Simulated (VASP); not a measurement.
# Mg3Si4H2O12 (Talc) with PBEsol: from relaxation to properties, part 4 of 7

Aim: relax Mg3Si4H2O12 (Talc), then compute properties on the relaxed cell. The start is a cell from a database of measured crystal structures.

VASP 6.6.1; PBEsol; plane waves and PAW (Mg, Si, H, O).

So far, gap on the k-mesh (eV): step 2 (full relaxation (PBEsol)) 5.22; step 3 (second relaxation) 5.23; step 4 (density, ELF and potential (PBEsol)) 5.23.

### Step 5. Bands along the symmetry lines (PBEsol)

Levels along the symmetry lines show where the bands peak and cross; KPOINTS_OPT computes them in the converged potential.

File INCAR:

```
SYSTEM = Mg3Si4H2O12
PREC = Accurate
ENCUT = 520
EDIFF = 1E-06
NELM = 100
ISMEAR = 0
SIGMA = 0.05
LREAL = Auto
ALGO = Fast
GGA = PS
NBANDS = 94
LORBIT = 11
LWAVE = .FALSE.
LCHARG = .FALSE.
KPAR = 4
NCORE = 2
```

File POSCAR:

```
Mg3Si4H2O12
1.0
    5.3062335910      0.0013240405     -0.0001091413
    2.6470423934      4.5986763247     -0.0015736300
    1.4318331714      0.0756363837      9.5094615427
Mg Si H O
3 4 2 12
Direct
    0.0000000000      0.0000000000      0.0000000000
    0.3327420992      0.3336679293      0.0000812906
    0.6672579008      0.6663320707      0.9999187094
    0.2588204334      0.9949050573      0.2864523463
    0.7411795666      0.0050949427      0.7135476537
    0.5917058925      0.3284551229      0.2865506526
    0.4082941075      0.6715448771      0.7134493474
    0.9434739278      0.6652340162      0.2123475983
    0.0565260722      0.3347659838      0.7876524017
    0.6360072144      0.3314487828      0.1148851598
    0.3639927856      0.6685512172      0.8851148402
    0.9712554959      0.6652151427      0.1100001432
    0.0287445041      0.3347848573      0.8899998568
    0.3041166327      0.9974337901      0.1148362639
    0.6958833673      0.0025662099      0.8851637361
    0.9101067275      0.1379290169      0.3444879478
    0.0898932725      0.8620709831      0.6555120522
    0.3873804087      0.1831632470      0.3453335116
    0.6126195913      0.8168367530      0.6546664884
    0.4327805601      0.6607877724      0.3450296409
    0.5672194399      0.3392122276      0.6549703591
```

File KPOINTS:

```
Automatic mesh
0
Gamma
4 4 2
0 0 0
```

File KPOINTS_OPT:

```
Line mode
12
Line-mode
Reciprocal
  0.00000000   0.00000000  -0.50000000 X
  0.00000000   0.00000000   0.00000000 GAMMA

  0.00000000   0.00000000   0.00000000 GAMMA
  0.00000000  -0.50000000   0.00000000 Y

  0.00000000  -0.50000000  -0.50000000 L
  0.00000000   0.00000000   0.00000000 GAMMA

  0.00000000   0.00000000   0.00000000 GAMMA
 -0.50000000   0.00000000   0.00000000 Z

 -0.50000000   0.00000000  -0.50000000 N
  0.00000000   0.00000000   0.00000000 GAMMA

  0.00000000   0.00000000   0.00000000 GAMMA
 -0.50000000  -0.50000000   0.00000000 M

 -0.50000000  -0.50000000  -0.50000000 R
  0.00000000   0.00000000   0.00000000 GAMMA
```

The projector-augmented-wave data sets are Mg, Si, H and O (PBE family, release 64).

Run with:

```sh
$ mpirun -np 8 vasp_std
```

Log:

```text
[... set-up lines as in an earlier step ...]
 entering main loop
       N       E                     dE             d eps       ncg     rms          rms(c)
DAV:   1     0.428625969151E+03    0.42863E+03   -0.47071E+04  3880   0.941E+02
DAV:   2    -0.140359197514E+03   -0.56899E+03   -0.54761E+03  4440   0.238E+02
DAV:   3    -0.169898855661E+03   -0.29540E+02   -0.29277E+02  4584   0.513E+01
DAV:   4    -0.170144207934E+03   -0.24535E+00   -0.24523E+00  4424   0.512E+00
DAV:   5    -0.170146482151E+03   -0.22742E-02   -0.22741E-02  4434   0.478E-01    0.310E+01
RMM:   6    -0.152872958082E+03    0.17274E+02   -0.36481E+01  3802   0.159E+01    0.120E+01
RMM:   7    -0.152744299534E+03    0.12866E+00   -0.20225E+00  4487   0.391E+00    0.672E+00
RMM:   8    -0.152624827721E+03    0.11947E+00   -0.40582E-01  4316   0.251E+00    0.101E+00
RMM:   9    -0.152599181617E+03    0.25646E-01   -0.71346E-02  4798   0.753E-01    0.399E-01
RMM:  10    -0.152607313573E+03   -0.81320E-02   -0.22636E-02  4386   0.420E-01    0.383E-01
RMM:  11    -0.152605083229E+03    0.22303E-02   -0.43265E-03  4498   0.213E-01    0.363E-02
RMM:  12    -0.152605277032E+03   -0.19380E-03   -0.91845E-04  4696   0.103E-01    0.453E-02
RMM:  13    -0.152605275194E+03    0.18379E-05   -0.86447E-05  4753   0.308E-02    0.111E-02
RMM:  14    -0.152605278782E+03   -0.35871E-05   -0.17672E-05  4916   0.142E-02    0.455E-03
RMM:  15    -0.152605279129E+03   -0.34757E-06   -0.28330E-06  4317   0.555E-03
   1 F= -.15260528E+03 E0= -.15260528E+03  d E =-.185502E-11
 Start KPOINTS_OPT (optional k-point list driver)
k-point batch [1-20\84]
       N       E                     dE             ncg
DAV:   1     0.109556591387E+04   -0.73007E+04     3840
DAV:   2    -0.958563612460E+04   -0.10681E+05     4564
DAV:   3    -0.101968639549E+05   -0.61123E+03     4536
DAV:   4    -0.102021719787E+05   -0.53080E+01     4528
DAV:   5    -0.102022241010E+05   -0.52122E-01     4456
DAV:   6    -0.102022249070E+05   -0.80607E-03     4528
DAV:   7    -0.102022249234E+05   -0.16405E-04     4416
DAV:   8    -0.102022249238E+05   -0.39744E-06     3514
[...]
k-point batch [81-84\84]
       N       E                     dE             ncg
DAV:   1     0.252346061465E+05   -0.52409E+03      768
DAV:   2     0.231060981664E+05   -0.21285E+04      890
DAV:   3     0.229864692472E+05   -0.11963E+03      920
DAV:   4     0.229854324096E+05   -0.10368E+01      896
DAV:   5     0.229854220754E+05   -0.10334E-01      872
DAV:   6     0.229854219117E+05   -0.16373E-03      912
DAV:   7     0.229854219082E+05   -0.34324E-05      856
DAV:   8     0.229854219082E+05   -0.85241E-07      728
```

Wall time 4.2 min (8 MPI ranks of Intel Xeon Platinum 8259CL at 2.50GHz (Skylake/Cascade Lake), shared host); peak memory 3.7 GiB; 33 min of CPU time.

From OUTCAR (step 5):

```text
   k-points           NKPTS =     20   k-points in BZ     NKDIM =     20   number of bands    NBANDS=     94

   NELECT =      96.0000    total number of electrons

 E-fermi :   1.2980

 k-point     1 :       0.0000    0.0000    0.0000
  band No.  band energies     occupation
    ...
     44       0.6043      2.00000
     45       1.0416      2.00000
     46       1.0494      2.00000
     47       1.0535      2.00000
     48       1.0708      2.00000
     49       6.2966      0.00000
     50       7.7468      0.00000
     51       9.2137      0.00000
     52       9.3183      0.00000
     53       9.9267      0.00000
    ...

  Total        0.0355173      0.0511138      0.0448705      0.0158908     -0.0082635      0.0013251
  in kB        0.2452648      0.3529663      0.3098537      0.1097342     -0.0570639      0.0091506
  external PRESSURE =       0.3026950 kB  Pullay stress =       0.0000000 kB

 POSITION                                       TOTAL-FORCE (eV/Angst)
 -----------------------------------------------------------------------------------
      0.00000      0.00000      0.00000        -0.000000      0.000000      0.000000
      2.64896      1.53488      0.00021        -0.000533      0.000407     -0.000799
      6.73615      3.14076      9.50757         0.000533     -0.000407      0.000799
      4.41707      4.59726      2.72241        -0.003685      0.002239     -0.005174
      4.96804      0.07838      6.78537         0.003685     -0.002239      0.005174
      4.41946      1.53292      2.72436         0.001194     -0.001566     -0.006545
      4.96565      3.14272      6.78342        -0.001194      0.001566      0.006545
      7.07124      3.07651      2.01816         0.004415      0.000130     -0.003731
      2.31387      1.59913      7.48962        -0.004415     -0.000130      0.003731
      4.41666      1.53376      1.09191        -0.001472     -0.000161     -0.000718
      4.96845      3.14188      8.41587         0.001472      0.000161      0.000718
      7.07206      3.06872      1.04489         0.000197      0.001598      0.004896
      2.31305      1.60692      8.46289        -0.000197     -0.001598     -0.004896
      4.41839      4.59596      1.09043        -0.000128      0.001108     -0.003866
      4.96672      0.07967      8.41735         0.000128     -0.001108      0.003866
      5.68759      0.66155      3.27558        -0.002194      0.000057     -0.003741
      3.69752      4.01409      6.23220         0.002194     -0.000057      0.003741
      3.03483      0.86894      3.28361        -0.001407     -0.000337     -0.000947
      6.35028      3.80670      6.22417         0.001407      0.000337      0.000947
      4.53959      3.06542      3.27996        -0.000037     -0.001142     -0.001143
      4.84552      1.61022      6.22782         0.000037      0.001142      0.001143
 -----------------------------------------------------------------------------------
    total drift:                                0.000000      0.000000     -0.000000

  FREE ENERGIE OF THE ION-ELECTRON SYSTEM (eV)
  ---------------------------------------------------
  free  energy   TOTEN  =      -152.6052791291 eV

  energy  without entropy=     -152.6052791291  energy(sigma->0) =     -152.60527913

[... 7 parts as in an earlier step ...]

[... 9 further parts left out ...]
```

Numbers from this step:

```
SCF cycles                        : 15
bands                             : 94
Fermi energy                      : 1.298 eV
pressure                          : 0.03027 GPa
least gap on mesh and path        : 5.226 eV
least direct gap on mesh and path : 5.226 eV
```

Electronic bands along the path, in eV, zero at the valence-band top; v1 is the highest filled band, c1 the lowest empty one:

| point | v4 | v3 | v2 | v1 | c1 | c2 | c3 | c4 |
| --- | --- | --- | --- | --- | --- | --- | --- | --- |
| X | -0.03 | -0.02 | -0.02 | 0.00 | 5.81 | 5.94 | 8.24 | 8.24 |
| 0.55 of the way | -0.03 | -0.02 | -0.02 | 0.00 | 5.38 | 6.45 | 8.19 | 8.25 |
| Γ | -0.03 | -0.02 | -0.02 | 0.00 | 5.23 | 6.68 | 8.14 | 8.25 |
| 0.45 of the way | -0.31 | -0.29 | -0.29 | -0.07 | 5.93 | 7.14 | 8.38 | 8.60 |
| Y | -0.60 | -0.45 | -0.30 | -0.20 | 7.48 | 7.64 | 8.09 | 8.37 |
| jump to L | -0.55 | -0.44 | -0.32 | -0.15 | 7.59 | 7.69 | 7.90 | 8.23 |
| 0.45 of the way | -0.38 | -0.35 | -0.29 | -0.08 | 6.34 | 7.05 | 8.44 | 8.64 |
| Γ | -0.03 | -0.02 | -0.02 | 0.00 | 5.23 | 6.68 | 8.14 | 8.25 |
| 0.45 of the way | -0.36 | -0.32 | -0.27 | -0.05 | 5.93 | 7.13 | 8.44 | 8.53 |
| Z | -0.52 | -0.48 | -0.39 | -0.14 | 7.47 | 7.71 | 7.95 | 8.40 |
| jump to N | -0.55 | -0.41 | -0.37 | -0.10 | 7.56 | 7.66 | 7.93 | 8.29 |
| 0.45 of the way | -0.41 | -0.37 | -0.34 | -0.06 | 6.27 | 7.16 | 8.38 | 8.65 |
| Γ | -0.03 | -0.02 | -0.02 | 0.00 | 5.23 | 6.68 | 8.14 | 8.25 |
| 0.45 of the way | -0.31 | -0.30 | -0.26 | -0.07 | 5.94 | 7.13 | 8.36 | 8.65 |
| M | -0.60 | -0.45 | -0.31 | -0.17 | 7.47 | 7.73 | 7.96 | 8.52 |
| jump to R | -0.58 | -0.42 | -0.33 | -0.19 | 7.64 | 7.66 | 7.80 | 8.42 |
| 0.45 of the way | -0.39 | -0.38 | -0.30 | -0.09 | 6.27 | 7.16 | 8.42 | 8.65 |
| Γ | -0.03 | -0.02 | -0.02 | 0.00 | 5.23 | 6.68 | 8.14 | 8.25 |

Of the projections kept (Mg, Si, H, O), the largest for each band there, as a share of the weight inside these atoms' spheres; weight between the spheres isn't counted:

| point | v4 | v3 | v2 | v1 | c1 | c2 | c3 | c4 |
| --- | --- | --- | --- | --- | --- | --- | --- | --- |
| X | O 0.99 | O 0.97 | O 0.99 | O 0.97 | O 0.68 | O 0.74 | Si 0.62 | Si 0.68 |
| Γ | O 0.99 | O 0.98 | O 0.99 | O 0.97 | O 0.67 | O 0.72 | Si 0.55 | Si 0.69 |
| Y | O 0.99 | O 0.96 | O 0.97 | O 0.97 | O 0.78 | O 0.74 | O 0.67 | O 0.59 |
| L | O 0.98 | O 0.97 | O 0.97 | O 0.97 | O 0.76 | O 0.80 | O 0.62 | O 0.66 |
| Γ | O 0.99 | O 0.98 | O 0.99 | O 0.97 | O 0.67 | O 0.72 | Si 0.55 | Si 0.69 |
| Z | O 0.98 | O 0.97 | O 0.97 | O 0.97 | O 0.78 | O 0.71 | O 0.71 | O 0.59 |

The path finds the gap of the mesh within 0.02 eV, so the mesh comes close to both band edges.

[end of part 4 of 7]

[Lines on the potential files, build, host, timing and source positions are cut from VASP's logs without a mark.]

[Logs are printed without paths, hosts, clocks, repeated set-up lines and the standing remarks that a program may print on its own settings, such as how far it seeks lower states.]

[Hosts, paths, dates, database ids (printed as entryN), source tags and the programs' standing remarks are cut or masked in the printed files.]

[A measured line is paired with the nearest computed mode of its activity, which favours agreement.]

[In band tables of VASP the shares of atoms and orbitals are scaled to a sum of 1 inside the atoms' spheres.]
